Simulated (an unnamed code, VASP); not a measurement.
**Cross-check of Si18O35 (V_O) between VASP and the unnamed code**

Aim: how closely do two programs agree when they are given the same cell, functional and k mesh? The cell is taken from a series of runs on this material, whose earlier steps may have relaxed, scaled, displaced or heated it; both programs get it as it stands.

Method: plane waves, with VASP 6.6.1 beside it; r2SCAN, in the unnamed code.

## (1) Set-up

The cell holds 53 atoms: 18 Si and 35 O. Cell: a = 8.524 Å, b = 8.524 Å, c = 10.833 Å, α = 90.0°, β = 90.0°, γ = 120.0°. It derives from SiO2 (SiO2 (P3_121)). Nearest the centre at fractional (0.481, 0.375, 0.559): Si17 at 1.57 Å, Si11 at 1.64 Å, O46 at 2.28 Å, O19 at 2.49 Å, O35 at 2.54 Å, O42 at 2.56 Å, O49 at 2.56 Å, O45 at 2.62 Å.

Structure file:

```
Si O
1.0
     7.38165    4.26180    0.00000
    -7.38165    4.26180    0.00000
     0.00000    0.00000   10.83307
Si O
18 35
Direct
  0.03116 0.51445 0.99914
  0.35349 0.17813 0.00150
  0.68494 0.84349 0.99980
  0.15599 0.32307 0.33256
  0.49385 0.98964 0.33226
  0.82273 0.64811 0.32788
  0.15957 0.84498 0.16404
  0.48734 0.51319 0.16524
  0.82801 0.17861 0.16639
  0.01496 0.51201 0.50068
  0.34895 0.17111 0.50292
  0.68803 0.84049 0.49257
  0.15234 0.30573 0.83308
  0.48816 0.98139 0.83623
  0.82297 0.64160 0.83451
  0.15325 0.84196 0.67147
  0.48643 0.49862 0.66802
  0.81644 0.17229 0.66967
  0.23880 0.21058 0.40213
  0.55914 0.85963 0.39276
  0.88274 0.51907 0.39708
  0.16109 0.71288 0.05730
  0.47991 0.37790 0.05786
  0.81525 0.04053 0.05926
  0.28800 0.44064 0.22219
  0.63097 0.11556 0.22593
  0.95652 0.76042 0.21649
  0.22394 0.04329 0.10804
  0.55676 0.71138 0.10787
  0.90791 0.37777 0.10731
  0.29308 0.86587 0.27738
  0.61969 0.52253 0.27595
  0.95927 0.18356 0.27717
  0.14724 0.45228 0.43682
  0.48804 0.11932 0.44339
  0.82742 0.79163 0.42806
  0.22767 0.18279 0.89086
  0.56305 0.85454 0.88921
  0.89958 0.52024 0.89301
  0.14172 0.70903 0.56190
  0.79988 0.02317 0.57057
  0.28588 0.42205 0.71733
  0.61961 0.11095 0.72746
  0.95458 0.77372 0.72736
  0.22876 0.04458 0.61313
  0.55420 0.66978 0.58185
  0.89151 0.36764 0.60540
  0.28954 0.85209 0.77777
  0.62675 0.50603 0.76807
  0.95274 0.18285 0.77738
  0.15757 0.44571 0.93490
  0.48092 0.10569 0.94555
  0.80255 0.76160 0.94048
```

## (2) the unnamed code: single point, r2SCAN, pair 1

The unnamed code runs on its PAW soft_1 files.

With cell and atoms fixed, the geometry can't cause a difference; cores, projectors, grids and the points listed under the comparison can.

input.yaml reads:

```yaml
crystal:
  checkpoint: "../qp1_M1.relax.run"
  host: checkpoint
basis:
  ecutwfc: 500
  xc_grid: 2
hamiltonian:
  xc: r2scan
  pseudopotentials: { kind: paw, paw: { folder: soft_1 } }
kpoints:
  mp_grid: { grid: [2, 2, 2], shift: [0.5, 0.5, 0.5] }
scf:
  occupations: { method: fermi_dirac, width: 0.01 }
  max_iter: 60
output:
  forces: true
  eigenvalues: true
  charged_corrections: { defect_position: [0.480871, 0.374954, 0.558959] }
checkpoint:
  read: "../qp1_M1.relax.run"
  write: "../qp1_M1.point_neutral.run"
  compress: false
  write_wavefunctions: false
  write_every: 100000
```

Started as:

```console
$ dft run input.yaml --threads 4 --pin off --max-ram 7536MiB --backend cpu --events-out ev --progress --plain --runs-dir out
```

Numbers of over 12 decimals in the logs are rounded to 6 here.

Output:

```text
Warning: checkpoint.read: spin treatment differs: saved collinear, current unpolarized; the saved charge density seeds this run and the saved magnetisation is not carried: this deck is unpolarised; the saved density holds an absolute magnetisation of 1.1e0 μB; saved orbitals and DFT+U occupations are not carried; the saved kinetic-energy density and PAW projector densities are carried summed over spin
checkpoint.read: the saved state was converged at a total charge of 1 e, and this run's is 0 e: a saved density that it takes is scaled to its electron count
crystal.checkpoint: the structure is that of <dir>, a `relax` run, at its step 9: its result, under r2scan at a charge of 1 e; 53 atoms read, 0 with a starting moment; this deck's charge is 0 e; crystal.structure_sha256 for this input is
Engine: dft, aarch64-unknown-linux-gnu
Pseudopotentials: kind: paw
Pseudopotential: Si, paw, valence charge 4, recommended cutoff 500 eV (meta_gga), soft_1/Si.paw
Pseudopotential: O, paw, valence charge 6, recommended cutoff 500 eV (meta_gga), soft_1/O.paw
Functional definition: r2SCAN
  parameter k0 = 0.174
  parameter k1 = 0.065
  parameter a1 = 4.9479
  exchange = r2scan_x(k0 = k0, k1 = k1, a1 = a1)
  correlation = r2scan_c
Crystal: 53 atoms, lattice volume = 681.598 Å³
Basis set: ecut = 500 eV, 17319 PW (Γ), exchange–correlation on 128×128×160 points (8 copies of the dense FFT grid, shifted against one another)
Bands: 194, of which v1, the nominal top of the filled ones, is band 141 counted from 1 (140 counted from 0)
Symmetry: 1 space group operations
Space group: P1 (ITA 1), of the structure as read, at distance tolerance 8.8e-5 Å
k-points: 4 of 8 (time reversal used)
Non-local potential: Si, projectors of the file, l = 0: 2, l = 1: 2, l = 2: 1
Non-local potential: O, projectors of the file, l = 0: 2, l = 1: 2, l = 2: 1
PAW form: soft (Blöchl's): semilocal exchange-correlation on the pseudo side does not see the compensation charge
PAW frozen core: Si, regenerated for the run's functional (the file was generated under x = pbe(κ = 0.804, μ = 0.219515), c = pbe(β = 0.066725))
PAW frozen core: O, regenerated for the run's functional (the file was generated under x = pbe(κ = 0.804, μ = 0.219515), c = pbe(β = 0.066725))
PAW one-centre angular grid: Si, 302 points (default); XC on 160 Gauss nodes
PAW one-centre angular grid: O, 302 points (default); XC on 160 Gauss nodes
Initial density: read from a saved state, or passed on in memory by an earlier SCF of this step, an earlier step, the calling program or the single point that the run made first
Initial wavefunctions: pseudopotential atomic-orbital guess
Functional: x = r2scan, c = r2scan; τ floored in thin density (d = 2e-4 eV/Å³)
iter 1 solved again at ethr=1.15e-3 eV; its pass at ethr=3.10e-3 eV (dr2=3.23e0 eV) is discarded
SCF iter   1: F=—  HF=-31469.594095 eV  |F-HF|=—  |Δ(HF+E_count)|=         —  Δρ=1.26e-2  dr2=3.20e0  dr2_τ=1.72e-2  ethr=1.15e-3  ⟨swp⟩=3.5  Hψ=5173  notcnv=0
preconditioner: auto → Resta (q_TF=auto, 2.355 Å⁻¹)  ε∞=2.8  [insulator: Δε(μ)=4.986 eV  Ē_g=17.765 eV  σ=0.010 eV  W_gap=1.00  n_scr=158 (ndim 8)  ℏωp=23.9 eV  f_vac=0.116  D(μ)=0.00/eV (n_scr^D=0)  ε∞_Penn≈2.8]
SCF iter   2: F=—  HF=-31468.633474 eV  |F-HF|=—  |Δ(HF+E_count)|=   9.61e-1  Δρ=5.75e-3  dr2=8.48e-1  dr2_τ=1.06e-2  ethr=1.13e-3  ⟨swp⟩=7.8  Hψ=1537  notcnv=0  defer=1
SCF iter   3: F=—  HF=-31468.315549 eV  |F-HF|=—  |Δ(HF+E_count)|=   3.18e-1  Δρ=3.24e-3  dr2=8.10e-2  dr2_τ=9.34e-3  ethr=3.01e-4  ⟨swp⟩=3.8  Hψ=1342  notcnv=0  defer=192
SCF iter   4: F=—  HF=-31468.297194 eV  |F-HF|=—  |Δ(HF+E_count)|=   1.84e-2  Δρ=9.67e-4  dr2=6.58e-3  dr2_τ=4.41e-4  ethr=2.87e-5  ⟨swp⟩=3.8  Hψ=1225  notcnv=0  defer=68
automatic band count: iteration 4 solves 163 bands in place of 194: the levels show a gap, and the empty bands left out lie too high to hold charge; the band table lists the bands solved (type scf.n_extra_bands for more)
SCF iter   5: F=—  HF=-31468.299501 eV  |F-HF|=—  |Δ(HF+E_count)|=   2.31e-3  Δρ=2.55e-4  dr2=4.40e-4  dr2_τ=3.23e-5  ethr=2.33e-6  ⟨swp⟩=2.2  Hψ=1060  notcnv=0  defer=68
SCF iter   6: F=—  HF=-31468.299722 eV  |F-HF|=—  |Δ(HF+E_count)|=   2.22e-4  Δρ=1.57e-4  dr2=1.15e-4  dr2_τ=1.41e-5  ethr=1.56e-7  ⟨swp⟩=2.0  Hψ=1147  notcnv=0  defer=68
SCF iter   7: F=—  HF=-31468.299708 eV  |F-HF|=—  |Δ(HF+E_count)|=   1.45e-5  Δρ=2.83e-5  dr2=4.41e-6  dr2_τ=3.14e-7  ethr=4.07e-8  ⟨swp⟩=2.0  Hψ=1105  notcnv=0  defer=68
SCF iter   8: F=—  HF=-31468.300109 eV  |F-HF|=—  |Δ(HF+E_count)|=   4.01e-4  Δρ=7.32e-6  dr2=3.31e-7  dr2_τ=2.91e-8  ethr=1.56e-9  ⟨swp⟩=2.0  Hψ=1087  notcnv=0  defer=68
SCF iter   9: F=-31468.300109 eV  HF=-31468.300109 eV  |F-HF|=2.25e-8  |Δ(HF+E_count)|=   7.70e-8  Δρ=3.51e-6  dr2=6.45e-8  dr2_τ=6.38e-9  ethr=3.55e-11  ⟨swp⟩=16.0  Hψ=3618  notcnv=0
[...]
atom   9  Si     0.00612344    -0.03011190     0.33439310
  atom  10  O     -1.04684221    -1.03972097    -1.79491751
  atom  11  O      0.02319037     0.04346727    -0.36969753
  atom  12  O     -0.02338775     0.10562464    -0.23511230
  atom  13  O     -0.01640704     0.00901910     0.02565594
  atom  14  O      0.01917677     0.00111657     0.04287905
  atom  15  O     -0.00556726     0.00733354     0.00267932
  atom  16  O     -0.08652349     0.19784370    -0.36048007
  atom  17  O      0.12872549     0.15977922    -0.36824675
  atom  18  O      0.04610163     0.07563569    -0.18830480
  atom  19  O      0.03467652    -0.03842464    -0.03043467
  atom  20  O     -0.04672801     0.04277841    -0.03705122
  atom  21  O     -0.03612570    -0.00987092     0.00160750
  atom  22  O     -0.02524907    -0.28829621    -0.42690509
  atom  23  O     -0.04851365     0.07663959    -0.35977153
  atom  24  O     -0.28317525    -0.21524282    -0.37302326
  atom  25  O     -0.29542049    -0.05433047    -0.18475019
  atom  26  O      1.56029408    -0.61680060    -1.37899602
  atom  27  O      0.16579106     0.11120896    -0.35504871
  atom  28  Si     0.10481799     0.03706051     0.24145706
  atom  29  Si    -2.02380495     4.39187315     2.87552947
  atom  30  Si     0.16585054    -1.00439429     0.94531234
  atom  31  Si     0.17852806     0.95374312    -1.36797907
  atom  32  Si    -0.11918438     0.00836735    -0.61190476
[...]
atom  46  O     -1.28111131     1.79364039    -0.37635262
  atom  47  O      0.09569475     0.03409255     0.01418202
  atom  48  O      0.21203402     0.06367630     0.36219686
  atom  49  O      0.34237660     1.41562350     1.67157740
  atom  50  O     -0.07372774    -0.19035465     0.19215200
  atom  51  O     -0.30233949    -0.06638350     0.48436742
  atom  52  O     -0.00982479    -0.00235530     0.18856920
  atom  53  O     -0.21282694     0.22515496     0.41384742
  max |Σ_I F_I| component: 1.22e-3 eV/Å
--- Band table (eV) ---
  k-point 0: bands = [... 137 lower, 1.7333, 1.8072, 1.8815, 5.4825, 9.3250, 10.1242, 10.1837, 10.3672, ... 18 higher]
  k-point 1: bands = [... 137 lower, 1.7279, 1.8087, 1.8848, 5.4823, 9.4188, 9.8206, 10.2144, 10.4818, ... 18 higher]
  k-point 2: bands = [... 137 lower, 1.7128, 1.8050, 1.8787, 5.4532, 8.9786, 9.7296, 10.4484, 10.6907, ... 18 higher]
  k-point 3: bands = [... 137 lower, 1.7425, 1.8112, 1.8818, 5.4557, 8.9236, 9.9192, 10.2704, 10.6237, ... 18 higher]
```

It took 48 s on 4 threads of Arm Neoverse V2, shared host; peak memory 3.2 GiB.

## (3) VASP: single point, r2SCAN, pair 1

The same cell, functional, mesh and smearing now go to VASP, with its own data sets.

Lines of VASP's logs that name or quote its potential files are left out.

INCAR reads:

```
SYSTEM = Si18O35
PREC = Accurate
ENCUT = 580
EDIFF = 1E-06
NELM = 120
ISMEAR = -1
SIGMA = 0.01
LREAL = Auto
ALGO = Normal
METAGGA = R2SCAN
LASPH = .TRUE.
NBANDS = 184
LORBIT = 11
LWAVE = .FALSE.
LCHARG = .FALSE.
ISIF = 2
ISYM = 0
GGA_COMPAT = .FALSE.
EFERMI = MIDGAP
LMIXTAU = .TRUE.
KPAR = 4
```

POSCAR reads:

```
Si18O35
1.0
    7.3816531007      4.2617994048      0.0000000000
   -7.3816531007      4.2617994048      0.0000000000
    0.0000000000      0.0000000000     10.8330695259
Si O
18 35
Direct
    0.0311611059      0.5144542526      0.9991351599
    0.3534923981      0.1781265480      0.0014960943
    0.6849424341      0.8434943715      0.9997964208
    0.1559856062      0.3230695098      0.3325551116
    0.4938471724      0.9896429468      0.3322632770
    0.8227326257      0.6481086696      0.3278782768
    0.1595677431      0.8449834092      0.1640380255
    0.4873387344      0.5131877618      0.1652439281
    0.8280054399      0.1786090045      0.1663860759
    0.0149625983      0.5120088695      0.5006754953
    0.3489488484      0.1711076023      0.5029181530
    0.6880297812      0.8404929884      0.4925710831
    0.1523366440      0.3057314025      0.8330814737
    0.4881632978      0.9813863292      0.8362254845
    0.8229687158      0.6416037946      0.8345055675
    0.1532474087      0.8419594422      0.6714677058
    0.4864338633      0.4986224693      0.6680189936
    0.8164386785      0.1722948746      0.6696672639
    0.2387983408      0.2105797309      0.4021254774
    0.5591445505      0.8596319429      0.3927631792
    0.8827359010      0.5190688730      0.3970771464
    0.1610860148      0.7128832560      0.0572986078
    0.4799060566      0.3779000684      0.0578618205
    0.8152473590      0.0405348215      0.0592578802
    0.2880027044      0.4406352311      0.2221858288
    0.6309700295      0.1155587213      0.2259292317
    0.9565201964      0.7604156001      0.2164878694
    0.2239406499      0.0432911016      0.1080373118
    0.5567625274      0.7113825842      0.1078702800
    0.9079069974      0.3777661405      0.1073114092
    0.2930835849      0.8658666780      0.2773771630
    0.6196856319      0.5225331780      0.2759451187
    0.9592693598      0.1835589109      0.2771697342
    0.1472358085      0.4522829891      0.4368202685
    0.4880435530      0.1193236486      0.4433873346
    0.8274212735      0.7916275229      0.4280587597
    0.2276661638      0.1827922357      0.8908644023
    0.5630548371      0.8545391934      0.8892141011
    0.8995806795      0.5202446932      0.8930090778
    0.1417195237      0.7090273782      0.5619019701
    0.7998799049      0.0231682869      0.5705677860
    0.2858836293      0.4220543909      0.7173282756
    0.6196131276      0.1109482016      0.7274586026
    0.9545813645      0.7737233754      0.7273625554
    0.2287640833      0.0445799247      0.6131335245
    0.5541976786      0.6697757785      0.5818455132
    0.8915067592      0.3676448250      0.6054034427
    0.2895414571      0.8520912664      0.7777673358
    0.6267536292      0.5060324648      0.7680738296
    0.9527444669      0.1828485068      0.7773790207
    0.1575667459      0.4457066503      0.9349011468
    0.4809217597      0.1056873911      0.9455516337
    0.8025469673      0.7616037038      0.9404843807
```

KPOINTS reads:

```
Points of the shifted mesh
8
Reciprocal
 0.2500000000  0.2500000000  0.2500000000 1
 0.2500000000  0.2500000000  0.7500000000 1
 0.2500000000  0.7500000000  0.2500000000 1
 0.2500000000  0.7500000000  0.7500000000 1
 0.7500000000  0.2500000000  0.2500000000 1
 0.7500000000  0.2500000000  0.7500000000 1
 0.7500000000  0.7500000000  0.2500000000 1
 0.7500000000  0.7500000000  0.7500000000 1
```

PAW data sets: Si and O (PBE family, release 64).

Started as:

```console
$ mpirun -np 8 vasp_std
```

Output:

```text
[banner, memory and clock lines left out]
running    8 mpi-ranks, on    1 nodes
[...]
|                                                                             |
|           W    W    AA    RRRRR   N    N  II  N    N   GGGG   !!!           |
|           W    W   A  A   R    R  NN   N  II  NN   N  G    G  !!!           |
|           W    W  A    A  R    R  N N  N  II  N N  N  G       !!!           |
|           W WW W  AAAAAA  RRRRR   N  N N  II  N  N N  G  GGG   !            |
|           WW  WW  A    A  R   R   N   NN  II  N   NN  G    G                |
|           W    W  A    A  R    R  N    N  II  N    N   GGGG   !!!           |
|                                                                             |
|     For optimal performance we recommend to set                             |
|       NCORE = 2 up to number-of-cores-per-socket                            |
|     NCORE specifies how many cores store one orbital (NPAR=cpu/NCORE).      |
|     This setting can greatly improve the performance of VASP for DFT.       |
[...]
|               ----> ADVICE to this user running VASP <----                  |
|                                                                             |
|     You enforced a specific xc type in the INCAR file but a different       |
|     [... a line on the potential file left out ...]
|     I HOPE YOU KNOW WHAT YOU ARE DOING!                                     |
|                                                                             |

 LDA part: xc-table for (None), standard interpolation
 POSCAR, INCAR and KPOINTS ok, starting setup
[...]
entering main loop
       N       E                     dE             d eps       ncg     rms          rms(c)
DAV:   1     0.174839897723E+04    0.17484E+04   -0.15959E+05  2960   0.158E+03
DAV:   2    -0.503763521719E+03   -0.22522E+04   -0.21958E+04  3528   0.351E+02
DAV:   3    -0.660081551345E+03   -0.15632E+03   -0.15553E+03  3544   0.963E+01
DAV:   4    -0.662387330508E+03   -0.23058E+01   -0.22985E+01  3568   0.125E+01
[...]
DAV:  24    -0.523198662749E+03   -0.14990E-05   -0.13534E-06  2096   0.451E-03    0.119E-03
DAV:  25    -0.523198663879E+03   -0.11292E-05   -0.40145E-07  2168   0.231E-03    0.103E-03
DAV:  26    -0.523198663830E+03    0.48662E-07   -0.77835E-08  1664   0.989E-04
   1 F= -.52319866E+03 E0= -.52319866E+03  d E =0.000000E+00
```

OUTCAR, selected parts (step 3):

```text
  Total        3.9766390     -1.7951042      1.1445832      3.4803935     -5.0864127      1.0120709
  in kB        9.3475671     -4.2196078      2.6904802      8.1810825    -11.9562231      2.3789941
  external PRESSURE =       2.6061465 kB  Pullay stress =       0.0000000 kB

 POSITION                                       TOTAL-FORCE (eV/Angst)
 -----------------------------------------------------------------------------------
     -3.56750      2.32530     10.82370         0.130104     -0.017078     -0.339948
      1.29449      2.26565      0.01621        -0.154603      0.011239     -0.367300
     -1.17038      6.51389     10.83086         0.170447     -0.045779     -0.301734
     -1.23336      2.04164      3.60259         1.304616      0.002141      1.117817
     -3.65979      6.32234      3.59943        -0.520136      0.208232      1.165481
      1.28901      6.26843      3.55193        -0.115736     -0.239579      0.634416
     -5.05950      4.28120      1.77704         0.016842      0.107167      0.323315
     -0.19081      4.26404      1.79010         0.051530     -0.129473      0.381479
      4.79362      4.28999      1.80247        -0.014916     -0.031977      0.329526
     -3.66902      2.24585      5.42385         0.115712      0.048763      0.248163
      1.31276      2.21638      5.44815        -2.063428      4.447502      2.905913
     -1.12543      6.51426      5.33606         0.170092     -1.005669      0.956881
     -1.13231      1.95219      9.02483         0.190709      0.936677     -1.381450
     -3.64080      6.26293      9.05889        -0.112132     -0.014151     -0.609890
[...]
-----------------------------------------------------------------------------------
    total drift:                                0.002289      0.000123     -0.018415

  FREE ENERGIE OF THE ION-ELECTRON SYSTEM (eV)
  ---------------------------------------------------
  free  energy   TOTEN  =      -523.1986638299 eV

  energy  without entropy=     -523.1986638299  energy(sigma->0) =     -523.19866383

[... 3 further parts left out ...]
[key lines of the parts left out:]
E-fermi :   5.8150
```

The run ends at a pressure of 0.26 GPa, with forces up to 5.7 eV/Å.

## (4) Differences

Known differences besides the potentials themselves: VASP keeps PBE cores, the unnamed code makes them for the functional; the cutoff is 500 eV in the unnamed code and 580 eV in VASP (PREC = Accurate, projectors in real space). Total energies have different zeros and are not compared.

Compared:

```csv
quantity,unnamed code,VASP,difference
gap on the k mesh (eV),3.441,3.462,-0.021
```

Forces on 8 of the 53 atoms, those with the largest forces and the largest differences (eV/Å; atoms numbered as in POSCAR):

```csv
atom,"unnamed code x, y, z","VASP x, y, z"
Si4,"1.277, 0.005, 1.103","1.305, 0.002, 1.118"
Si11,"-2.024, 4.392, 2.876","-2.063, 4.448, 2.906"
Si17,"3.085, -2.815, -3.639","3.102, -2.852, -3.695"
O19,"-1.047, -1.040, -1.795","-1.051, -1.035, -1.799"
O42,"-1.424, -0.854, 1.769","-1.429, -0.861, 1.783"
O45,"0.810, -2.139, 0.676","0.819, -2.146, 0.677"
O46,"-1.281, 1.794, -0.376","-1.277, 1.811, -0.377"
O49,"0.342, 1.416, 1.672","0.334, 1.426, 1.679"
```

The forces differ by 12 meV/Å r.m.s., which is 1.4 % of the r.m.s. force of 0.847 eV/Å (both taken over all components). A gap on the mesh is an upper bound, since the band edges may lie between its points.

(Continued in part 2 of 2.)

[Lines on the potential files, build, host, timing and source positions are cut from VASP's logs without a mark.]

[Logs are printed without paths, hosts, clocks, repeated set-up lines and the standing remarks that a program may print on its own settings, such as how far it seeks lower states.]

[Hosts, paths, dates, database ids (printed as entryN), source tags and the programs' standing remarks are cut or masked in the printed files.]

[VASP runs that did not converge can be left out without a line of their own.]
